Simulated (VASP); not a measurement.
# CuI in VASP: further runs, part 2 of 2

VASP 6.6.1.

### 3 Single point, LDA

The input, INCAR:

```
SYSTEM = CuI
PREC = Accurate
ENCUT = 520
EDIFF = 1E-6
ISMEAR = -1
SIGMA = 0.08
LREAL = .False.
LASPH = .True.
NELM = 60
ALGO = Normal
ISIF = 2
LWAVE = .False.
LCHARG = .False.
GGA = CA
NBANDS = 26
```

The input, KPOINTS:

```
regular mesh
0
Gamma
  3 5 5
  0 0 0
```

The input, POSCAR:

```
CuI
1.0
    0.0000000000      6.0630000000      6.0630000000
    3.0315000000      0.0000000000      3.0315000000
    3.0315000000      3.0315000000      0.0000000000
Cu I
2 2
Direct
    0.1304759195      0.2507987795      0.2403435593
    0.6331933861      0.2362281049      0.2391639452
    0.0020574798      0.0028416625      0.0018566716
    0.4979357579     -0.0029244598      0.0029270988
```

Potentials or basis: VASP PAW LDA potentials, release 64 (Cu, I).

Run with:

```bash
cat potpaw_LDA.64/Cu/POTCAR potpaw_LDA.64/I/POTCAR > POTCAR
mpirun -np 1 vasp_std > vasp.out
```

OUTCAR:

```text
SYSTEM = CuI
   PREC = Accurate
   ENCUT = 520
   EDIFF = 1E-6
   ISMEAR = -1
   LREAL = .False.
   LASPH = .True.
   NELM = 60
   ISIF = 2
   GGA = CA

 ion  position               nearest neighbor table
   1  0.130  0.251  0.240-   4 2.57   3 2.60   3 2.63   3 2.67
   2  0.633  0.236  0.239-   3 2.58   4 2.61   4 2.66   4 2.67
   3  0.002  0.003  0.002-   2 2.58   1 2.60   1 2.63   1 2.67
   4  0.498  0.997  0.003-   1 2.57   2 2.61   2 2.66   2 2.67

  LATTYP: Found a trigonal (rhomboedric) cell.
 ALAT       =     7.4256281552
 COS(alpha) =     0.8333333333

  Lattice vectors:

 A1 = (   3.0315000000,  -3.0315000000,  -6.0630000000)
 A2 = (   6.0630000000,  -3.0315000000,  -3.0315000000)
 A3 = (   3.0315000000,  -6.0630000000,  -3.0315000000)

Analysis of symmetry for initial positions (statically):
=====================================================================
 Subroutine PRICEL returns:
 Original cell was already a primitive cell.

 Routine SETGRP: Setting up the symmetry group for a
 trigonal (rhombohedral) supercell.

 Subroutine GETGRP returns: Found  1 space group operations
 (whereof  1 operations were pure point group operations)
 out of a pool of 12 trial point group operations.

The static configuration has the point symmetry C_1 .

Analysis of symmetry for dynamics (positions and initial velocities):
=====================================================================
 Subroutine PRICEL returns:
 Original cell was already a primitive cell.

 Routine SETGRP: Setting up the symmetry group for a
 trigonal (rhombohedral) supercell.

 Subroutine GETGRP returns: Found  1 space group operations
 (whereof  1 operations were pure point group operations)
 out of a pool of 12 trial point group operations.

The dynamic configuration has the point symmetry C_1 .

 Subroutine INISYM returns: Found  1 space group operations
 (whereof  1 operations are pure point group operations),
 and found     1 'primitive' translations

----------------------------------------------------------------------------------------

                                     Primitive cell

  volume of cell :     111.4378

  direct lattice vectors                    reciprocal lattice vectors
     0.000000000  6.063000000  6.063000000    -0.082467425  0.082467425  0.082467425
     3.031500000  0.000000000  3.031500000     0.164934851 -0.164934851  0.164934851
     3.031500000  3.031500000  0.000000000     0.164934851  0.164934851 -0.164934851

  length of vectors
     8.574376829  4.287188414  4.287188414     0.142837771  0.285675541  0.285675541

  position of ions in fractional coordinates (direct lattice)
     0.130475920  0.250798780  0.240343559
     0.633193386  0.236228105  0.239163945
     0.002057480  0.002841663  0.001856672
     0.497935758  0.997075540  0.002927099

  ion indices of the primitive-cell ions
   primitive index   ion index
                 1           1
                 2           2
                 3           3
                 4           4

[... 35 lines left out ...]
|                                                                             |
|     Results are often still useful ...                                      |
|                                                                             |
 -----------------------------------------------------------------------------

 WARNING: IBZKPT: internal override: KBLOWUP is changed to .FALSE.
      ... skipping the blow-up phase ...

 Subroutine IBZKPT returns following result:
 ===========================================

 Found     38 irreducible k-points:

 Following reciprocal coordinates:
            Coordinates               Weight
  0.000000  0.000000  0.000000      1.000000
  0.333333  0.000000  0.000000      2.000000
  0.000000  0.200000  0.000000      2.000000
  0.333333  0.200000  0.000000      2.000000
 -0.333333  0.200000  0.000000      2.000000
  0.000000  0.400000  0.000000      2.000000
[... 16 lines left out ...]
 -0.333333 -0.200000  0.200000      2.000000
  0.000000  0.000000  0.400000      2.000000
 [... further k-points ...]
   k-points           NKPTS =     38   k-points in BZ     NKDIM =     38   number of bands    NBANDS=     26
   number of dos      NEDOS =    301   number of ions     NIONS =      4
   total plane-waves  NPLWV =  65536
   dimension x,y,z NGX =    64 NGY =   32 NGZ =   32
   dimension x,y,z NGXF=   128 NGYF=   64 NGZF=   64
   ions per type =               2   2
   NGX,Y,Z   is equivalent  to a cutoff of  12.41, 12.41, 12.41 a.u.
   NGXF,Y,Z  is equivalent  to a cutoff of  24.82, 24.82, 24.82 a.u.
 SYSTEM =  CuI
   PREC   = accura    normal or accurate (medium, high low for compatibility)
   ISTART =      0    job   : 0-new  1-cont  2-samecut
   ICHARG =      2    charge: 1-file 2-atom 10-const
   ISPIN  =      1    spin polarized calculation?
   LNONCOLLINEAR =      F non collinear calculations
   LSORBIT =      F    spin-orbit coupling
   LASPH  =      T    aspherical Exc in radial PAW
   ENCUT  =  520.0 eV  38.22 Ry    6.18 a.u.  15.94  7.97  7.97*2*pi/ulx,y,z
   NELM   =     60;   NELMIN=  2; NELMDL= -5     # of ELM steps
   EDIFF  = 0.1E-05   stopping-criterion for ELM
   LREAL  =      F    real-space projection
   EDIFFG = 0.1E-04   stopping-criterion for IOM
   NSW    =      0    number of steps for IOM
   IBRION =     -1    ionic relax: 0-MD 1-quasi-New 2-CG
   NFREE  =      0    steps in history (QN), initial steepest desc. (CG)
   ISIF   =      2    stress and relaxation
   ISYM   =      2    0-nonsym 1-usesym 2-fastsym
   POTIM  = 0.5000    time-step for ionic-motion
   TEBEG  =    0.0;   TEEND  =   0.0 temperature during run
   PSTRESS=    0.0 pullay stress
   NELECT =      36.0000    total number of electrons
   NUPDOWN=      -1.0000    fix difference up-down
   EMIN   =  10.00;   EMAX   =-10.00  energy-range for DOS
   EFERMI =   0.00;   METHOD = LEGACY
   ISMEAR =    -1;   SIGMA  =   0.08  broadening in eV -4-tet -1-fermi 0-gaus
   EFERMI_NEDOS =   21; number of points for ismear=-14 and -15
   IALGO  =     38    algorithm
   IMIX   =      4    mixing-type and parameters
     AMIX     =   0.40;   BMIX     =  1.00
     AMIX_MAG =   1.60;   BMIX_MAG =  1.00
  volume/ion in A,a.u.               =      27.86       188.00
  Fermi-wavevector in a.u.,A,eV,Ry     =   1.123306  2.122741 17.168055  1.261816
  Thomas-Fermi vector in A             =   2.259971
   LORBIT       =      0    0 simple, 1 ext, 2 COOP (PROOUT), +10 PAW based schemes
   GGA     = CA    functional components
   LHFCALC =     F    Hartree Fock is set to
   AEXX    =    0.0000 exact exchange contribution
   IVDW    =     0    specifies the selected vdW correction
   LEPSILON=     F    determine dielectric tensor
   LRPA    =     F    only Hartree local field effects (RPA)
 non-spin polarized calculation
  energy-cutoff  :      520.00
  volume of cell :      111.44
 maximum number of plane-waves:      3024
   NGX = 31   NGY = 15   NGZ = 15

 number of electron      36.0000005 magnetization

 Free energy of the ion-electron system (eV)
  ---------------------------------------------------
  ext. energy  EPLUGINS =         0.00000000
  ---------------------------------------------------
  free energy    TOTEN  =       -13.81518333 eV

  energy without entropy =      -13.81506455  energy(sigma->0) =      -13.81512394

 E-fermi :   4.7200     XC(G=0):  -9.3081

 val. band max:        4.1827660113   @ k =   0.0000   0.0000   0.0000
 cond. band min:       5.1689030777   @ k =   0.0000   0.0000   0.0000
 fundamental gap:      0.9861370664
 Fermi energy:         4.7199964045

 k-point     1 :       0.0000    0.0000    0.0000
  band No.  band energies     occupation
      1      -9.8148      2.00000
      2      -9.2494      2.00000
      3      -1.4583      2.00000
      4       0.4487      2.00000
      5       0.5234      2.00000
      6       0.5902      2.00000
[... 685 lines left out ...]
     25      12.3491      0.00000
     26      12.7206      0.00000

 [... further k-points ...]
[... 5 lines left out ...]
  --------------------------------------------------------------------------------------
  -------------------------------------------------------------------------------------
  Total       -2.8208552     -2.8088442     -2.8141408     -0.0798172      0.2173343     -0.0268397
  in kB      -40.5563311    -40.3836461    -40.4597968     -1.1475568      3.1246845     -0.3858833
  external PRESSURE =     -40.4665913 kB  Pullay stress =       0.0000000 kB

 VOLUME and BASIS-vectors are now :
 -----------------------------------------------------------------------------
  energy-cutoff  :      520.00
  volume of cell :      111.44
      direct lattice vectors                 reciprocal lattice vectors
     0.000000000  6.063000000  6.063000000    -0.082467425  0.082467425  0.082467425
     3.031500000  0.000000000  3.031500000     0.164934851 -0.164934851  0.164934851
     3.031500000  3.031500000  0.000000000     0.164934851  0.164934851 -0.164934851

 POSITION                                       TOTAL-FORCE (eV/Angst)
 -----------------------------------------------------------------------------------
      1.48890      1.51968      1.55137         0.109776     -0.001457     -0.048532
      1.44115      4.56408      4.55518         0.129803     -0.032027     -0.043995
      0.01424      0.01810      0.02109        -0.080518     -0.053142     -0.019751
      3.03151      3.02786      6.04162        -0.159061      0.086626      0.112277
 -----------------------------------------------------------------------------------
    total drift:                               -0.001344      0.000099      0.000258

  FREE ENERGIE OF THE ION-ELECTRON SYSTEM (eV)
  ---------------------------------------------------
  free  energy   TOTEN  =       -13.8151833289 eV

  energy  without entropy=      -13.8150645456  energy(sigma->0) =      -13.81512394
```

OSZICAR:

```text
N       E                     dE             d eps       ncg     rms          rms(c)
DAV:   1     0.265290661785E+03    0.26529E+03   -0.14655E+04  1976   0.150E+03
DAV:   2     0.126333266895E+02   -0.25266E+03   -0.23959E+03  1986   0.314E+02
DAV:   3    -0.130337643045E+02   -0.25667E+02   -0.25037E+02  2694   0.121E+02
DAV:   4    -0.142750654766E+02   -0.12413E+01   -0.12363E+01  2704   0.239E+01
DAV:   5    -0.143400410233E+02   -0.64976E-01   -0.64965E-01  3064   0.506E+00    0.782E+00
DAV:   6    -0.141538451586E+02    0.18620E+00   -0.80426E+00  2342   0.596E+01    0.482E+00
DAV:   7    -0.138226183658E+02    0.33123E+00   -0.19797E+00  2178   0.379E+01    0.241E+00
DAV:   8    -0.138261912681E+02   -0.35729E-02   -0.14982E-01  3084   0.473E+00    0.868E-01
DAV:   9    -0.138155932884E+02    0.10598E-01   -0.35834E-02  2588   0.464E+00    0.452E-01
DAV:  10    -0.138156535730E+02   -0.60285E-04   -0.25597E-03  3110   0.938E-01    0.372E-01
DAV:  11    -0.138155049977E+02    0.14858E-03   -0.17025E-04  3242   0.294E-01    0.225E-01
DAV:  12    -0.138151572505E+02    0.34775E-03   -0.16793E-03  2946   0.101E+00    0.210E-02
DAV:  13    -0.138151827609E+02   -0.25510E-04   -0.25923E-04  2336   0.105E-01    0.416E-02
DAV:  14    -0.138151833289E+02   -0.56798E-06   -0.64215E-06  2476   0.282E-02
   1 F= -.13815183E+02 E0= -.13815124E+02  d E =-.118783E-03
```

Run time: 2.8 min. Hardware: 1 thread of Oxide Virtual Turin-like, shared host; peak memory 0.22 GiB.

What came out:

```
Free energy            : -13.8152 eV
Pressure               : -4.0 GPa
Largest force          : 0.213 eV/Å
Band gap on the k mesh : 0.99 eV
```

Forces in eV/Å, atoms in the order of the input:
```
Cu   0.110 -0.001 -0.049
Cu   0.130 -0.032 -0.044
I   -0.081 -0.053 -0.020
I   -0.159  0.087  0.112
```

Stress tensor (GPa, compression positive):
```
-4.06 -0.11 -0.04
-0.11 -4.04  0.31
-0.04  0.31 -4.05
```

Levels at points of the mesh, in eV from the valence-band top:
| k point | band 15 | band 16 | band 17 | band 18 | band 19 | band 20 | band 21 | band 22 |
| --- | --- | --- | --- | --- | --- | --- | --- | --- |
| (0.00, 0.00, 0.00) | -0.77 | -0.05 | -0.02 | 0.00 | 0.99 | 2.11 | 4.84 | 4.85 |

Caveat: the cell stands under tension; spin-orbit coupling is left out, which moves the levels of the heavy elements.

### 4 Single point, LDA

The input, INCAR:

```
SYSTEM = CuI
  PREC = Accurate
  ENCUT = 520
  EDIFF = 1E-6
  ISMEAR = -1
  SIGMA = 0.08
  LREAL = .FALSE.
  LASPH = .TRUE.
  NELM = 100
  ALGO = Normal
  ISIF = 2
  LWAVE = .FALSE.
  LCHARG = .FALSE.
  GGA = CA
  NBANDS = 26
```

The input, KPOINTS:

```
Automatic mesh
0
G
  3 5 5
  0 0 0
```

The input, POSCAR:

```
CuI
1.0
    0.0000000000      6.0630000000      6.0630000000
    3.0315000000      0.0000000000      3.0315000000
    3.0315000000      3.0315000000      0.0000000000
Cu I
2 2
Direct
    0.1329908461      0.2499157183      0.2354357579
    0.6359101105      0.2288837209      0.2379660234
    0.0042611743      0.0053961735     -0.0000648194
    0.4981399472     -0.0025282863      0.0010656441
```

Run with:

```bash
cat potpaw_LDA.64/Cu/POTCAR potpaw_LDA.64/I/POTCAR > POTCAR
mpirun -np 1 vasp_std > vasp.out
```

Run time: 3 min. Hardware: 1 thread of Oxide Virtual Turin-like, shared host; peak memory 0.22 GiB.

It converged, with:

- Free energy: -13.8071 eV
- Pressure: -4.0 GPa
- Largest force: 0.294 eV/Å
- Band gap on the k mesh: 0.99 eV

Forces in eV/Å, atoms in the order of the input:
```
Cu   0.171 -0.003 -0.041
Cu   0.156 -0.048 -0.027
I   -0.113 -0.093 -0.073
I   -0.214  0.144  0.141
```

Stress tensor (GPa, compression positive):
```
-4.02 -0.09 -0.05
-0.09 -3.99  0.43
-0.05  0.43 -4.00
```

Levels at points of the mesh, in eV from the valence-band top:
| k point | band 14 | band 15 | band 16 | band 17 | band 18 | band 19 | band 20 | band 21 | band 22 | band 23 |
| --- | --- | --- | --- | --- | --- | --- | --- | --- | --- | --- |
| (0.00, 0.00, 0.00) | -0.85 | -0.77 | -0.06 | -0.03 | 0.00 | 0.99 | 2.12 | 4.84 | 4.84 | 4.89 |

Caveat: the cell stands under tension; spin-orbit coupling is left out, which moves the levels of the heavy elements. Expect the measured gap to be larger: semilocal functionals such as LDA lack the derivative discontinuity.

### 5 Molecular dynamics, LDA

The input, INCAR:

```
PREC = Accurate
ENCUT = 520
EDIFF = 1E-5
ISMEAR = -1
SIGMA = 0.08
LREAL = F
LASPH = T
NELM = 100
ALGO = Normal
ISIF = 2
LWAVE = F
LCHARG = F
GGA = CA
NBANDS = 26
IBRION = 0
NSW = 15
POTIM = 2.0
TEBEG = 300.0
TEEND = 300.0
ISYM = 0
NELMIN = 4
RANDOM_SEED = 308001 0 0
MDALGO = 3
LANGEVIN_GAMMA = 10 10
```

The input, KPOINTS:

```
regular mesh
0
Gamma
  3 5 5
```

The input, POSCAR:

```
CuI
1.0
    0.0000000000      6.0630000000      6.0630000000
    3.0315000000      0.0000000000      3.0315000000
    3.0315000000      3.0315000000      0.0000000000
Cu I
2 2
Direct
    0.1250000000      0.2500000000      0.2500000000
    0.6250000000      0.2500000000      0.2500000000
    0.0000000000      0.0000000000      0.0000000000
    0.5000000000      0.0000000000      0.0000000000
```

Run with:

```bash
cat potpaw_LDA.64/Cu/POTCAR potpaw_LDA.64/I/POTCAR > POTCAR
mpirun -np 1 vasp_std > vasp.out
```

Wall time 13 min (1 thread of Oxide Virtual Turin-like, shared host); peak memory 0.33 GiB.

Step by step:
```
step  potential energy change (eV)  largest force (eV/Å)  pressure (GPa)  volume (Å³)  temperature (K)
   1                        0.0000                0.0048           -4.06       111.44              296
   2                        0.0002                0.0257           -4.01       111.44              259
   3                        0.0006                0.0491           -4.29       111.44              237
   4                        0.0015                0.0731           -4.36       111.44              243
   5                        0.0026                0.0968           -4.29       111.44              226
   6                        0.0040                0.1203           -4.30       111.44              231
   7                        0.0058                0.1438           -4.23       111.44              276
   8                        0.0081                0.1711           -4.26       111.44              318
   9                        0.0107                0.1987           -4.26       111.44              324
  10                        0.0135                0.2248           -4.27       111.44              333
  11                        0.0169                0.2524           -4.21       111.44              347
  12                        0.0203                0.2762           -4.19       111.44              305
  13                        0.0234                0.2960           -4.15       111.44              257
  14                        0.0268                0.3168           -4.13       111.44              251
  15                        0.0303                0.3364           -4.09       111.44              248
```

Caveat: spin-orbit coupling is left out, which moves the levels of the heavy elements.

### 6 Overview

```tsv
task	cell	gap on the mesh (eV)	pressure (GPa)	largest force (eV/Å)
single point	as given, atomic positions A	0.99	-4.2	0.11
single point	as given, atomic positions B	0.99	-4.0	0.21
single point	as given, atomic positions C	0.99	-4.0	0.29
molecular dynamics	as given, atomic positions D	-	-	-
```

Alike in all rows: level LDA; potentials or basis VASP PAW LDA potentials, release 64 (Cu, I); no spin polarisation; k mesh 3 × 5 × 5; cutoff (eV) 520; smearing fermi-dirac 0.08 eV.

Caveats: spin-orbit coupling is left out, which moves the levels of the heavy elements; the cell stands under tension (at least some runs).

Total energies depend on the potentials used, so only differences within one code and one set of settings carry meaning.
